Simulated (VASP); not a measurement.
# CuSi15C16 (a cell with a defect) in VASP: notebook, part 2 of 2

VASP 6.6.1.

### Step 3. Single point, PBE

Input file INCAR:

```
  ALGO = Normal
  EDIFF = 1E-6
  ENCUT = 520
  GGA = PE
  GGA_COMPAT = F
  ISIF = 2
  ISMEAR = -1
  LASPH = T
  LCHARG = F
  LREAL = Auto
  LWAVE = F
  NBANDS = 90
  NELECT = 136.0
  NELM = 120
  PREC = Accurate
  SIGMA = 0.01
```

Input file KPOINTS:

```
k-points
0
Gamma
  1 1 1
```

Input file POSCAR:

```
CuSi15C16
1.0
   -4.3797049987      4.3797049987     -4.3797049987
    4.3797049987      4.3797049987      4.3797049987
    4.3797049987     -4.3797049987     -4.3797049987
Si Cu C
15 1 16
Direct
   -0.0033941384     -0.0034991607      0.7445691400
    0.0048041784      0.2535399914      0.5001816629
   -0.0011248988      0.5051144114      0.2509446373
    0.0045536314      0.7554435523      0.0018761077
    0.2538209046      0.0045196764      0.5003327927
    0.2482009058      0.4973438373      0.0019535228
    0.2510097623      0.7508287503      0.7510412287
    0.5053770424     -0.0012227471      0.2511175237
    0.4974462488      0.2480903647      0.0021246539
    0.5031441143      0.5028600550      0.7574806445
    0.4971980629      0.7461769079      0.4999398668
    0.7553809683      0.0043008914      0.0017154674
    0.7510145693      0.2508143964      0.7510291365
    0.7466061747      0.4971023690      0.5001232681
    0.7510012851      0.7508075506      0.2510271274
    0.2507754350      0.2505977763      0.2509017559
   -0.0133185783     -0.0133376733     -0.0221265648
   -0.0008496547      0.2495267170      0.7489227274
    0.0009178358      0.5026823499      0.5015562364
    0.0000701051      0.7557500206      0.2510652938
    0.2496637528     -0.0010434799      0.7490742395
    0.2600192596      0.2596569930      0.5241624413
    0.2420160598      0.5149587056      0.2508788412
    0.2523371768      0.7502210558      0.0005179503
    0.5028822102      0.0005801524      0.5016103707
    0.5152992415      0.2419966410      0.2512089248
    0.5019304142      0.5017775532      0.0069172096
    0.5010868912      0.7514126184      0.7529747380
    0.7559073497     -0.0001517788      0.2509991292
    0.7501972635      0.2521077684      0.0004564941
    0.7518130572      0.5010440095      0.7531380502
    0.7460864861      0.7458665981      0.4951422104
```

Potentials or basis: VASP PAW PBE potentials, release 64 (Si, Cu, C).

The run is started by

```
$ cat potpaw_PBE.64/Si/POTCAR potpaw_PBE.64/Cu/POTCAR potpaw_PBE.64/C/POTCAR > POTCAR
$ mpirun -np 1 vasp_gam > vasp.out
```

OUTCAR:

```text
EDIFF = 1E-6
   ENCUT = 520
   GGA = PE
   ISIF = 2
   ISMEAR = -1
   LASPH = T
   LREAL = Auto
   NELECT = 136.0
   NELM = 120
   PREC = Accurate

 ion  position               nearest neighbor table
   1  0.997  0.997  0.745-  17 1.82  32 1.90  18 1.90  21 1.90  15 3.06   4 3.09  12 3.09  14 3.09
                            11 3.09  13 3.10   7 3.10   6 3.10   9 3.10   2 3.11   5 3.11
   2  0.005  0.254  0.500-  22 1.87  19 1.90  29 1.90  18 1.91   7 3.08   5 3.08  10 3.09  12 3.09
                             8 3.09   3 3.10   1 3.11  14 3.11   6 3.11  15 3.11  13 3.13
   3  0.999  0.505  0.251-  23 1.82  20 1.90  30 1.90  19 1.90  15 3.06   6 3.09  11 3.09   4 3.09
                             5 3.09  13 3.10   7 3.10  12 3.10   2 3.10   9 3.11  14 3.11
   4  0.005  0.755  0.002-  17 1.87  24 1.90  20 1.90  31 1.91   7 3.08  12 3.08   5 3.09   1 3.09
                             3 3.09   8 3.10  10 3.11   6 3.11  14 3.11  15 3.11  13 3.13
   5  0.254  0.005  0.500-  22 1.87  25 1.90  20 1.90  21 1.91  13 3.08   2 3.08  10 3.09   4 3.09
                             3 3.09   8 3.10   1 3.11  11 3.11   9 3.11  15 3.11   7 3.12
   6  0.248  0.497  0.002-  23 1.87  18 1.90  27 1.90  24 1.91  13 3.08  11 3.08   3 3.09   9 3.09
                            10 3.09   1 3.10   8 3.11   4 3.11   2 3.11  15 3.11   7 3.12
   7  0.251  0.751  0.751-  21 1.89  24 1.89  28 1.89  19 1.89   9 3.08   2 3.08  11 3.08   4 3.08
                             8 3.10   1 3.10   3 3.10  10 3.10  12 3.12   6 3.12   5 3.12  14 3.12
   8  0.505  0.999  0.251-  26 1.82  29 1.90  25 1.90  24 1.90  15 3.06   9 3.09  14 3.09  12 3.09
                             2 3.09  13 3.10   7 3.10   5 3.10   4 3.10  11 3.11   6 3.11
   9  0.497  0.248  0.002-  26 1.87  21 1.90  27 1.90  30 1.91   7 3.08  14 3.08   8 3.09   6 3.09
[... 16 lines left out ...]
  19  0.001  0.503  0.502-   7 1.89   2 1.90   3 1.90  14 1.91
  20  0.000  0.756  0.251-  15 1.88   3 1.90   4 1.90   5 1.90
  21  0.250  0.999  0.749-   7 1.89   9 1.90   1 1.90   5 1.91
[... 9 lines left out ...]
  31  0.752  0.501  0.753-  13 1.89  14 1.90  10 1.90   4 1.91
  32  0.746  0.746  0.495-  15 1.88   1 1.90  11 1.90  14 1.90

  LATTYP: Found a body centered cubic cell.
 ALAT       =     8.7594099974

  Lattice vectors:

 A1 = (  -4.3797049987,   4.3797049987,  -4.3797049987)
 A2 = (   4.3797049987,   4.3797049987,   4.3797049987)
 A3 = (   4.3797049987,  -4.3797049987,  -4.3797049987)

Analysis of symmetry for initial positions (statically):
=====================================================================
 Subroutine PRICEL returns:
 Original cell was already a primitive cell.

 Routine SETGRP: Setting up the symmetry group for a
 body centered cubic supercell.

 Subroutine GETGRP returns: Found  1 space group operations
 (whereof  1 operations were pure point group operations)
 out of a pool of 48 trial point group operations.

The static configuration has the point symmetry C_1 .

Analysis of symmetry for dynamics (positions and initial velocities):
=====================================================================
 Subroutine PRICEL returns:
 Original cell was already a primitive cell.

 Routine SETGRP: Setting up the symmetry group for a
 body centered cubic supercell.

 Subroutine GETGRP returns: Found  1 space group operations
 (whereof  1 operations were pure point group operations)
 out of a pool of 48 trial point group operations.

The dynamic configuration has the point symmetry C_1 .

 Subroutine INISYM returns: Found  1 space group operations
 (whereof  1 operations are pure point group operations),
 and found     1 'primitive' translations

[... 112 lines left out ...]
   k-points           NKPTS =      1   k-points in BZ     NKDIM =      1   number of bands    NBANDS=     90
   number of dos      NEDOS =    301   number of ions     NIONS =     32
   total plane-waves  NPLWV = 175616
   dimension x,y,z NGX =    56 NGY =   56 NGZ =   56
   dimension x,y,z NGXF=   112 NGYF=  112 NGZF=  112
   ions per type =              15   1  16
   NGX,Y,Z   is equivalent  to a cutoff of  12.27, 12.27, 12.27 a.u.
   NGXF,Y,Z  is equivalent  to a cutoff of  24.55, 24.55, 24.55 a.u.
 SYSTEM =  unknown system
   PREC   = accura    normal or accurate (medium, high low for compatibility)
   ISTART =      0    job   : 0-new  1-cont  2-samecut
   ICHARG =      2    charge: 1-file 2-atom 10-const
   ISPIN  =      1    spin polarized calculation?
   LNONCOLLINEAR =      F non collinear calculations
   LSORBIT =      F    spin-orbit coupling
   LASPH  =      T    aspherical Exc in radial PAW
   ENCUT  =  520.0 eV  38.22 Ry    6.18 a.u.  14.10 14.10 14.10*2*pi/ulx,y,z
   NELM   =    120;   NELMIN=  2; NELMDL= -5     # of ELM steps
   EDIFF  = 0.1E-05   stopping-criterion for ELM
   LREAL  =      T    real-space projection
   EDIFFG = 0.1E-04   stopping-criterion for IOM
   NSW    =      0    number of steps for IOM
   IBRION =     -1    ionic relax: 0-MD 1-quasi-New 2-CG
   NFREE  =      0    steps in history (QN), initial steepest desc. (CG)
   ISIF   =      2    stress and relaxation
   ISYM   =      2    0-nonsym 1-usesym 2-fastsym
   POTIM  = 0.5000    time-step for ionic-motion
   TEBEG  =    0.0;   TEEND  =   0.0 temperature during run
   PSTRESS=    0.0 pullay stress
   NELECT =     136.0000    total number of electrons
   NUPDOWN=      -1.0000    fix difference up-down
   EMIN   =  10.00;   EMAX   =-10.00  energy-range for DOS
   EFERMI =   0.00;   METHOD = LEGACY
   ISMEAR =    -1;   SIGMA  =   0.01  broadening in eV -4-tet -1-fermi 0-gaus
   EFERMI_NEDOS =   21; number of points for ismear=-14 and -15
   IALGO  =     38    algorithm
   IMIX   =      4    mixing-type and parameters
     AMIX     =   0.40;   BMIX     =  1.00
     AMIX_MAG =   1.60;   BMIX_MAG =  1.00
  volume/ion in A,a.u.               =      10.50        70.87
  Fermi-wavevector in a.u.,A,eV,Ry     =   1.210941  2.288346 19.951282  1.466378
  Thomas-Fermi vector in A             =   2.346472
   LORBIT       =      0    0 simple, 1 ext, 2 COOP (PROOUT), +10 PAW based schemes
   GGA     = PE    functional components
   LHFCALC =     F    Hartree Fock is set to
   AEXX    =    0.0000 exact exchange contribution
   IVDW    =     0    specifies the selected vdW correction
   LEPSILON=     F    determine dielectric tensor
   LRPA    =     F    only Hartree local field effects (RPA)
 non-spin polarized calculation
  energy-cutoff  :      520.00
  volume of cell :      336.04
 maximum number of plane-waves:      4475
   NGX = 29   NGY = 29   NGZ = 29

 number of electron     136.0000003 magnetization

 Free energy of the ion-electron system (eV)
  ---------------------------------------------------
  ext. energy  EPLUGINS =         0.00000000
  ---------------------------------------------------
  free energy    TOTEN  =      -222.83561766 eV

  energy without entropy =     -222.83556324  energy(sigma->0) =     -222.83559045

 E-fermi :   8.5627     XC(G=0): -11.3483

 val. band max:        8.4686563029   @ k =   0.0000   0.0000   0.0000
 cond. band min:       8.6520199738   @ k =   0.0000   0.0000   0.0000
 fundamental gap:      0.1833636709
 Fermi energy:         8.5627389840

 k-point     1 :       0.0000    0.0000    0.0000
  band No.  band energies     occupation
      1      -7.4639      2.00000
      2      -4.6603      2.00000
      3      -4.6496      2.00000
      4      -4.5902      2.00000
      5      -4.5819      2.00000
      6      -4.5813      2.00000
[... 72 lines left out ...]
     79      13.2744      0.00000
     80      13.2756      0.00000
 [bands above 80 left out]

------------------------ aborting loop because EDIFF is reached ----------------------------------------

  FORCE on cell =-STRESS in cart. coord.  units (eV):
  Direction    XX          YY          ZZ          XY          YZ          ZX
  --------------------------------------------------------------------------------------
  -------------------------------------------------------------------------------------
  Total       19.0941686     10.9336728     19.0694866      0.0109174     -0.0039925     -0.0167138
  in kB       91.0367546     52.1293233     90.9190765      0.0520516     -0.0190353     -0.0796879
  external PRESSURE =      78.0283848 kB  Pullay stress =       0.0000000 kB

 VOLUME and BASIS-vectors are now :
 -----------------------------------------------------------------------------
  energy-cutoff  :      520.00
  volume of cell :      336.04
      direct lattice vectors                 reciprocal lattice vectors
    -4.379704999  4.379704999 -4.379704999     0.000000000  0.114162940 -0.114162940
     4.379704999  4.379704999  4.379704999     0.114162940  0.114162940  0.000000000
     4.379704999 -4.379704999 -4.379704999     0.114162940  0.000000000 -0.114162940

 POSITION                                       TOTAL-FORCE (eV/Angst)
 -----------------------------------------------------------------------------------
      3.26053      5.46823     -3.26145        -0.005089     -0.063765     -0.000894
      3.28004     -1.05918     -1.10126         0.023153     -0.110254      0.120600
     -1.06346      5.48797     -3.26159         0.005932      0.060547      0.000100
      3.29689      3.32035      3.28046        -0.020399     -0.109619     -0.122682
      1.09944     -1.05985     -3.28318        -0.122274     -0.112832     -0.017403
      1.09973      3.25671      1.08262        -0.126886      0.112855      0.013752
[... 24 lines left out ...]
      2.20023      2.18862     -4.39682         0.338351     -0.103285      0.241256
      2.16761      4.36574     -2.16954         0.228401     -0.296277     -0.231393
 -----------------------------------------------------------------------------------
    total drift:                               -0.024343     -0.001361      0.027759

  FREE ENERGIE OF THE ION-ELECTRON SYSTEM (eV)
  ---------------------------------------------------
  free  energy   TOTEN  =      -222.8356176578 eV

  energy  without entropy=     -222.8355632391  energy(sigma->0) =     -222.83559045
```

It took 99 s on 1 thread of Intel Xeon 8481C, shared host; peak memory 0.41 GiB.

What came out:

```yaml
Free_energy: -222.8356 eV
Largest_force: 0.447 eV/Å
```

Forces in eV/Å, atoms in the order of the input:
```
Si  -0.005 -0.064 -0.001
Si   0.023 -0.110  0.121
Si   0.006  0.061  0.000
Si  -0.020 -0.110 -0.123
Si  -0.122 -0.113 -0.017
Si  -0.127  0.113  0.014
Si   0.000 -0.001 -0.001
Si  -0.009  0.062 -0.002
Si  -0.020  0.112  0.123
Si   0.009 -0.063 -0.001
Si   0.023  0.112 -0.127
Si   0.125 -0.111  0.013
Si   0.002  0.000 -0.002
Si   0.128  0.115 -0.017
Si   0.002  0.000 -0.001
Cu   0.007  0.009 -0.008
C   -0.164  0.381  0.152
C   -0.346 -0.106 -0.229
C   -0.240  0.098  0.345
C   -0.230  0.295 -0.228
C    0.228 -0.101  0.345
C    0.161  0.389 -0.150
C    0.159 -0.389  0.151
C    0.238  0.099 -0.345
C   -0.342  0.101  0.243
C   -0.162 -0.390 -0.146
C   -0.228 -0.296  0.227
C   -0.242 -0.099 -0.341
C    0.232  0.298  0.230
C    0.349  0.107 -0.236
C    0.338 -0.103  0.241
C    0.228 -0.296 -0.231
```

Levels at points of the mesh, in eV from the Fermi level:
```
           k point  band 65  band 66  band 67  band 68  band 69  band 70  band 71  band 72
(0.00, 0.00, 0.00)    -1.14    -1.14    -0.10    -0.09     0.09     0.91     0.97     0.97
```

Caveat: the k points lie up to 1.01 Å⁻¹ apart, too coarse for converged energies, forces and pressures; the cell carries a net charge on a neutralising background, which shifts energy and pressure; the cell is charged against a uniform background, so pressure and absolute levels hang on convention.
